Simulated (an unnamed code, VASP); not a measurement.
**MnO (Manganosite): VASP beside the unnamed code**

Aim: how closely do two programs agree when they are given the same cell, functional and k mesh? The cell is taken from a series of runs on this material, whose earlier steps may have relaxed or scaled it; both programs get it as it stands.

Method: plane waves, with VASP 6.6.1 beside it; single point at PBEsol with D3(BJ), DFT+U, in the unnamed code.

### 1. Starting point

The structure is cubic, space group Fm-3m (No. 225). The conventional cell has a = 4.453 Å, b = 4.453 Å, c = 4.453 Å, α = 90.00°, β = 90.00°, γ = 90.00°. Mn has 6 O at 2.23 Å nearest. Nearest to O lie 6 Mn at 2.23 Å. Farther neighbours and most contacts between anions are not listed.

### 2. The unnamed code: single point, PBEsol with D3(BJ), DFT+U

The unnamed code runs on its default PAW (the set named soft_2) files.

A single point gives forces, pressure and levels at one fixed geometry, so differences don't come from the geometry; what else differs is listed under the comparison.

Contents of input.yaml:

```yaml
crystal:
  lattice:
    - [0.0, 2.22644987, 2.22644987]
    - [2.22644987, 0.0, 2.22644987]
    - [2.22644987, 2.22644987, 0.0]
  atoms:
    - { symbol: Mn, position: [0.0, 0.0, 0.0], spin: 4.0 }
    - { symbol: O, position: [0.5, 0.5, 0.5] }
hamiltonian:
  xc: pbesol
  pseudopotentials: { kind: paw }
  dispersion: d3bj
  hubbard: { sites: [{ species: Mn, l: d, u_eff: 3.9 }] }
magnetization:
  spin_polarized: true
kpoints:
  mp_grid: { grid: [8, 8, 8] }
scf:
  occupations: { method: gaussian, width: 0.03 }
  n_extra_bands: 8
output:
  forces: true
  stress: true
  eigenvalues: true
```

The run is started by

```sh
$ dft run input.yaml --threads 4 --pin off --max-ram 9216MiB --backend cpu --events-out ev --progress --plain --runs-dir out
```

Numbers of over 12 decimals in the logs are rounded to 6 here.

The program printed:

```text
Mn: projections on atomic orbitals take those of the free atom [Ne] 3s2 3p6 3d5 4s2, of charge +0.00 (hamiltonian.pseudopotentials.projection_atoms); the dataset's partial waves leave at most 9.0e-7 of an orbital's norm unspanned inside its sphere
O: projections on atomic orbitals take those of the free atom [He] 2s2 2p4, of charge +0.00 (hamiltonian.pseudopotentials.projection_atoms); the dataset's partial waves leave at most 1.9e-8 of an orbital's norm unspanned inside its sphere
scf.n_extra_bands = 8 over 11 filled bands (N_el = 21.0): the run solves 19 bands
Engine: dft, aarch64-unknown-linux-gnu
Pseudopotentials: kind: paw
Pseudopotential: Mn, paw, valence charge 15, recommended cutoff 420 eV (normal), Mn.paw
Pseudopotential: O, paw, valence charge 6, recommended cutoff 420 eV (normal), O.paw
Functional definition: PBEsol
  exchange = pbesol_x
  correlation = pbesol_c
Crystal: 2 atoms, lattice volume = 22.073 Å³
Basis set: ecut = 420 eV, 411 PW (Γ), exchange–correlation on 48×48×48 points (8 copies of the dense FFT grid, shifted against one another)
Bands: 19, of which v1, the nominal top of the filled ones, is band 11 counted from 1 (10 counted from 0)
Symmetry: 48 space group operations
Space group: Fm-3m (ITA 225), of the structure as read, at distance tolerance 2.8e-5 Å
Magnetic group: BNS 225.116 (UNI 1618), of the structure as read, at distance tolerance 2.8e-5 Å
k-points: 29 of 512
Non-local potential: Mn, projectors of the file, l = 0: 3, l = 1: 2, l = 2: 3, l = 3: 1
Non-local potential: O, projectors of the file, l = 0: 2, l = 1: 2, l = 2: 1
PAW form: soft (Blöchl's): semilocal exchange-correlation on the pseudo side does not see the compensation charge
PAW frozen core: Mn, regenerated for the run's functional, and the local potential with it (the file was generated under x = pbe(κ = 0.804, μ = 0.219515), c = pbe(β = 0.066725))
PAW frozen core: O, regenerated for the run's functional, and the local potential with it (the file was generated under x = pbe(κ = 0.804, μ = 0.219515), c = pbe(β = 0.066725))
PAW one-centre angular grid: Mn, 590 points (default); XC on 64 Gauss nodes
PAW one-centre angular grid: O, 110 points (default); XC on 64 Gauss nodes
Initial density: superposition of atomic densities (chi_scale 0.1, normalization cell, long waves kept (reshape's long-wave potential 0.00 eV rms))
Starting moments: Σ|m| = 4 μB on 1 of 2 sites
Initial wavefunctions: pseudopotential atomic-orbital guess
Functional: x = pbesol(κ = 0.804, μ = 0.123457), c = pbesol(β = 0.046)
SCF iter   1: F=—  HF=-4430.042953 eV  |F-HF|=—  |Δ(HF+E_count)|=         —  Δρ=1.42e-1 (↑1.42e-1 ↓8.68e-2)  dr2=8.15e0  dr2_m=6.56e-1  M=4.701 μB ∫|m|=4.701 μB  β_m=1.00  ethr=3.10e-3  ⟨swp⟩=4.1  Hψ=4416  notcnv=0
preconditioner: auto → none  [insulator: Δε(μ)=0.059 eV  Ē_g=16.412 eV  σ=0.030 eV  W_gap=0.71  n_scr=8 (ndim 8)  ℏωp=28.5 eV  f_vac=0.000  D(μ)=1.31/eV (n_scr^D=14)  ε∞_Penn≈4.0]
SCF iter   2: F=—  HF=-4428.919281 eV  |F-HF|=—  |Δ(HF+E_count)|=    1.12e0  Δρ=5.04e-2 (↑3.80e-2 ↓5.04e-2)  dr2=1.08e0  dr2_m=1.47e-1  M=5.000 μB ∫|m|=5.000 μB  β_m=1.00  ethr=3.10e-3  ⟨swp⟩=3.0  Hψ=2819  notcnv=0  defer=119
SCF iter   3: F=—  HF=-4428.836874 eV  |F-HF|=—  |Δ(HF+E_count)|=   8.24e-2  Δρ=1.21e-2 (↑1.21e-2 ↓1.12e-2)  dr2=9.60e-2  dr2_m=5.00e-4  M=5.000 μB ∫|m|=5.000 μB  β_m=1.00  ethr=3.10e-3  ⟨swp⟩=2.2  Hψ=1773  notcnv=0  defer=119
SCF iter   4: F=—  HF=-4429.012311 eV  |F-HF|=—  |Δ(HF+E_count)|=   1.75e-1  Δρ=8.01e-3 (↑8.01e-3 ↓7.37e-3)  dr2=2.34e-2  dr2_m=1.94e-4  M=5.000 μB ∫|m|=5.000 μB  β_m=1.00  ethr=4.57e-4  ⟨swp⟩=2.1  Hψ=1774  notcnv=0  defer=119
SCF iter   5: F=—  HF=-4429.102744 eV  |F-HF|=—  |Δ(HF+E_count)|=   9.04e-2  Δρ=2.87e-3 (↑2.31e-3 ↓2.87e-3)  dr2=4.98e-3  dr2_m=1.30e-4  M=5.000 μB ∫|m|=5.000 μB  β_m=0.30  ethr=1.12e-4  ⟨swp⟩=2.7  Hψ=1956  notcnv=0  defer=119
Mixer restart at iter 5: flushing history
spin-set hold released at iteration 5 (site moments contracting): the magnetisation degrees of freedom join the quasi-Newton model from the next iteration; the mixer history was flushed
SCF iter   6: F=—  HF=-4429.145385 eV  |F-HF|=—  |Δ(HF+E_count)|=   4.26e-2  Δρ=1.00e-3 (↑1.00e-3 ↓8.34e-4)  dr2=1.11e-4  dr2_m=1.10e-4  M=5.000 μB ∫|m|=5.000 μB  β_m=0.61  ethr=2.37e-5  ⟨swp⟩=2.3  Hψ=1706  notcnv=0  defer=119
SCF iter   7: F=—  HF=-4429.193622 eV  |F-HF|=—  |Δ(HF+E_count)|=   4.82e-2  Δρ=5.79e-3 (↑5.29e-3 ↓5.79e-3)  dr2=2.28e-2  dr2_m=1.21e-4  M=5.000 μB ∫|m|=5.000 μB  β_m=0.47  ethr=5.31e-7  ⟨swp⟩=2.8  Hψ=2335  notcnv=0  defer=119
SCF iter   8: F=—  HF=-4429.188281 eV  |F-HF|=—  |Δ(HF+E_count)|=   5.34e-3  Δρ=4.61e-4 (↑4.61e-4 ↓3.87e-4)  dr2=8.75e-6  dr2_m=3.27e-5  M=5.000 μB ∫|m|=5.000 μB  β_m=0.53  ethr=5.31e-7  ⟨swp⟩=2.8  Hψ=2204  notcnv=0  defer=119
SCF iter   9: F=—  HF=-4429.188293 eV  |F-HF|=—  |Δ(HF+E_count)|=   1.14e-5  Δρ=2.51e-4 (↑2.51e-4 ↓1.92e-4)  dr2=1.14e-6  dr2_m=9.64e-6  M=5.000 μB ∫|m|=5.000 μB  β_m=0.68  ethr=4.16e-8  ⟨swp⟩=2.2  Hψ=1592  notcnv=0  defer=119
SCF iter  10: F=—  HF=-4429.188295 eV  |F-HF|=—  |Δ(HF+E_count)|=   2.74e-6  Δρ=3.27e-5 (↑3.27e-5 ↓7.03e-6)  dr2=1.47e-7  dr2_m=6.46e-8  M=5.000 μB ∫|m|=5.000 μB  β_m=0.61  ethr=5.45e-9  ⟨swp⟩=2.0  Hψ=1462  notcnv=0  defer=119
SCF iter  11: F=-4429.188295 eV  HF=-4429.188295 eV  |F-HF|=8.23e-9  |Δ(HF+E_count)|=   2.98e-8  Δρ=1.03e-5 (↑9.23e-6 ↓1.03e-5)  dr2=1.13e-9  dr2_m=1.89e-8  M=5.000 μB ∫|m|=5.000 μB  ethr=4.76e-10  ⟨swp⟩=8.5  Hψ=4878  notcnv=0
WARN: dispersion: an atom stands within reach of a switch of its C6 between two reference coordination numbers of its element: through that C6 alone, e_disp changes by 0.025 eV or more while the distances to its neighbours run over a stretch of 0.05 Å that contains this geometry (sites counted from 0 in the run's list of atoms or, in a supercell that it derives, in that cell's: here a list of 2) — site 0 (Mn): coordination number 5.677 (about 4.72 to 6.63 with every neighbour 0.05 Å farther or nearer), switch near 5.763 between the references 1.641 (weight 1.00) and 9.885 (weight 0.00), e_disp changing by some 0.23 eV. [rest of the remark cut]
SCF 1 converged in 11 iterations: F = -4429.188295 eV  dr2 = 1.13e-9
  greatest PAW one-centre occupation: 1.004 electrons in one spin orbital (limit 2), on the Mn atom at site 0 (counted from 0), in its partial waves of l = 1
SCF converged after 11 iterations
Magnetization: 5.0000 μB (13.0000 up, 8.0000 down)
Absolute magnetization: 5.0000 μB (∫|ρ↑−ρ↓|, with the PAW one-centre terms)
Spin contamination: 0.0053 ħ² per cell (⟨S²⟩ above its minimum at these occupations)
Per-site moments (μB) at R_I (Å): [(4.269473, 0.918411), (0.177666, 0.918411)]
Free energy (F): -4429.188295 eV
Harris-Foulkes:  -4429.188295 eV  (|F-HF|=8.23e-9)
Internal energy: -4429.188225 eV  (E = F + TS)
E sigma→0 (E₀):  -4429.188260 eV
Entropy (-TS):   -0.000071 eV (-0.035 meV/atom)
Fermi energy:    12.605090 eV
--- Per-component energies (eV) ---
  E_band       = -259.397169
  E_kinetic    = 472.741283
  E_local      = -2235.318626  (includes V_loc(G=0)·N_el)
  E_nonlocal   = 305.010683
  E_hartree    = 893.237807
  E_xc         = -182.542655
  E_vxc        = -234.378576  (∫ρ·V_xc dr)
  E_hubbard    = 0.521513  (on-site DFT+U / exact-exchange correction)
  E_vhub       = -9.201853  (the Hubbard potential's part of the band-sum identity)
  E_paw        = -1430.508721  (= ΣΔE_a)
  E_vpaw       = -344.729445  (= ΣTr[D̂ρ^β])
  E_aug_tail   = 0.002409  (compensation charges beyond the density's cutoff)
  E_ewald      = -2251.997648
  E_disp       = -0.539209  (pairwise vdW)
  E_core_change = 0.204938  (= ΣΔE_core)
  E_smearing   = -0.000071  (= −TS)
  E_closure    = -0.000000  (closes the sum)
  Σ components = -4429.188295   (vs F -4429.188295, Δ=0.00e0)
--- Forces (eV/Å), atoms counted from 1 ---
  atom   1  Mn    -0.00000000    -0.00000000    -0.00000000
  atom   2  O      0.00000000    -0.00000000    -0.00000000
  max |Σ_I F_I| component: 1.81e-29 eV/Å
--- Stress (GPa, compression-positive) ---
        5.872439      -0.000000       0.000000
       -0.000000       5.872439      -0.000000
        0.000000      -0.000000       5.872439
  P = ⅓ Tr σ = 5.8724 GPa (58.724 kbar)
--- Band table (eV; the first three rows and the last of 58) ---
  k-point 0 ↑: bands = [... 7 lower, 7.8226, 8.3628, 8.3628, 9.7903, 9.7903, 9.7903, 12.5748, 26.8170, ... 4 higher]
  k-point 1 ↑: bands = [... 7 lower, 7.6187, 8.0667, 8.0667, 9.2622, 10.4802, 10.4802, 13.6570, 25.2519, ... 4 higher]
  k-point 2 ↑: bands = [... 7 lower, 6.8402, 8.3064, 8.3064, 9.2107, 11.5021, 11.5021, 15.3026, 22.8648, ... 4 higher]
  k-point 28 ↓: bands = [... 7 lower, 8.3597, 16.1572, 16.1572, 16.8905, 17.4470, 17.5444, 22.0589, 22.8949, ... 4 higher]
Occupation matrices written to <dir>
```

It took 0.96 s on 4 threads of Arm Neoverse V2, shared host; peak memory 0.3 GiB.

The run ends at a pressure of 5.87 GPa.

(Continued in part 2 of 2.)

[Lines on the potential files, build, host, timing and source positions are cut from VASP's logs without a mark.]

[Logs are printed without paths, hosts, clocks, repeated set-up lines and the standing remarks that a program may print on its own settings, such as how far it seeks lower states.]

[Hosts, paths, dates, database ids (printed as entryN), source tags and the programs' standing remarks are cut or masked in the printed files.]
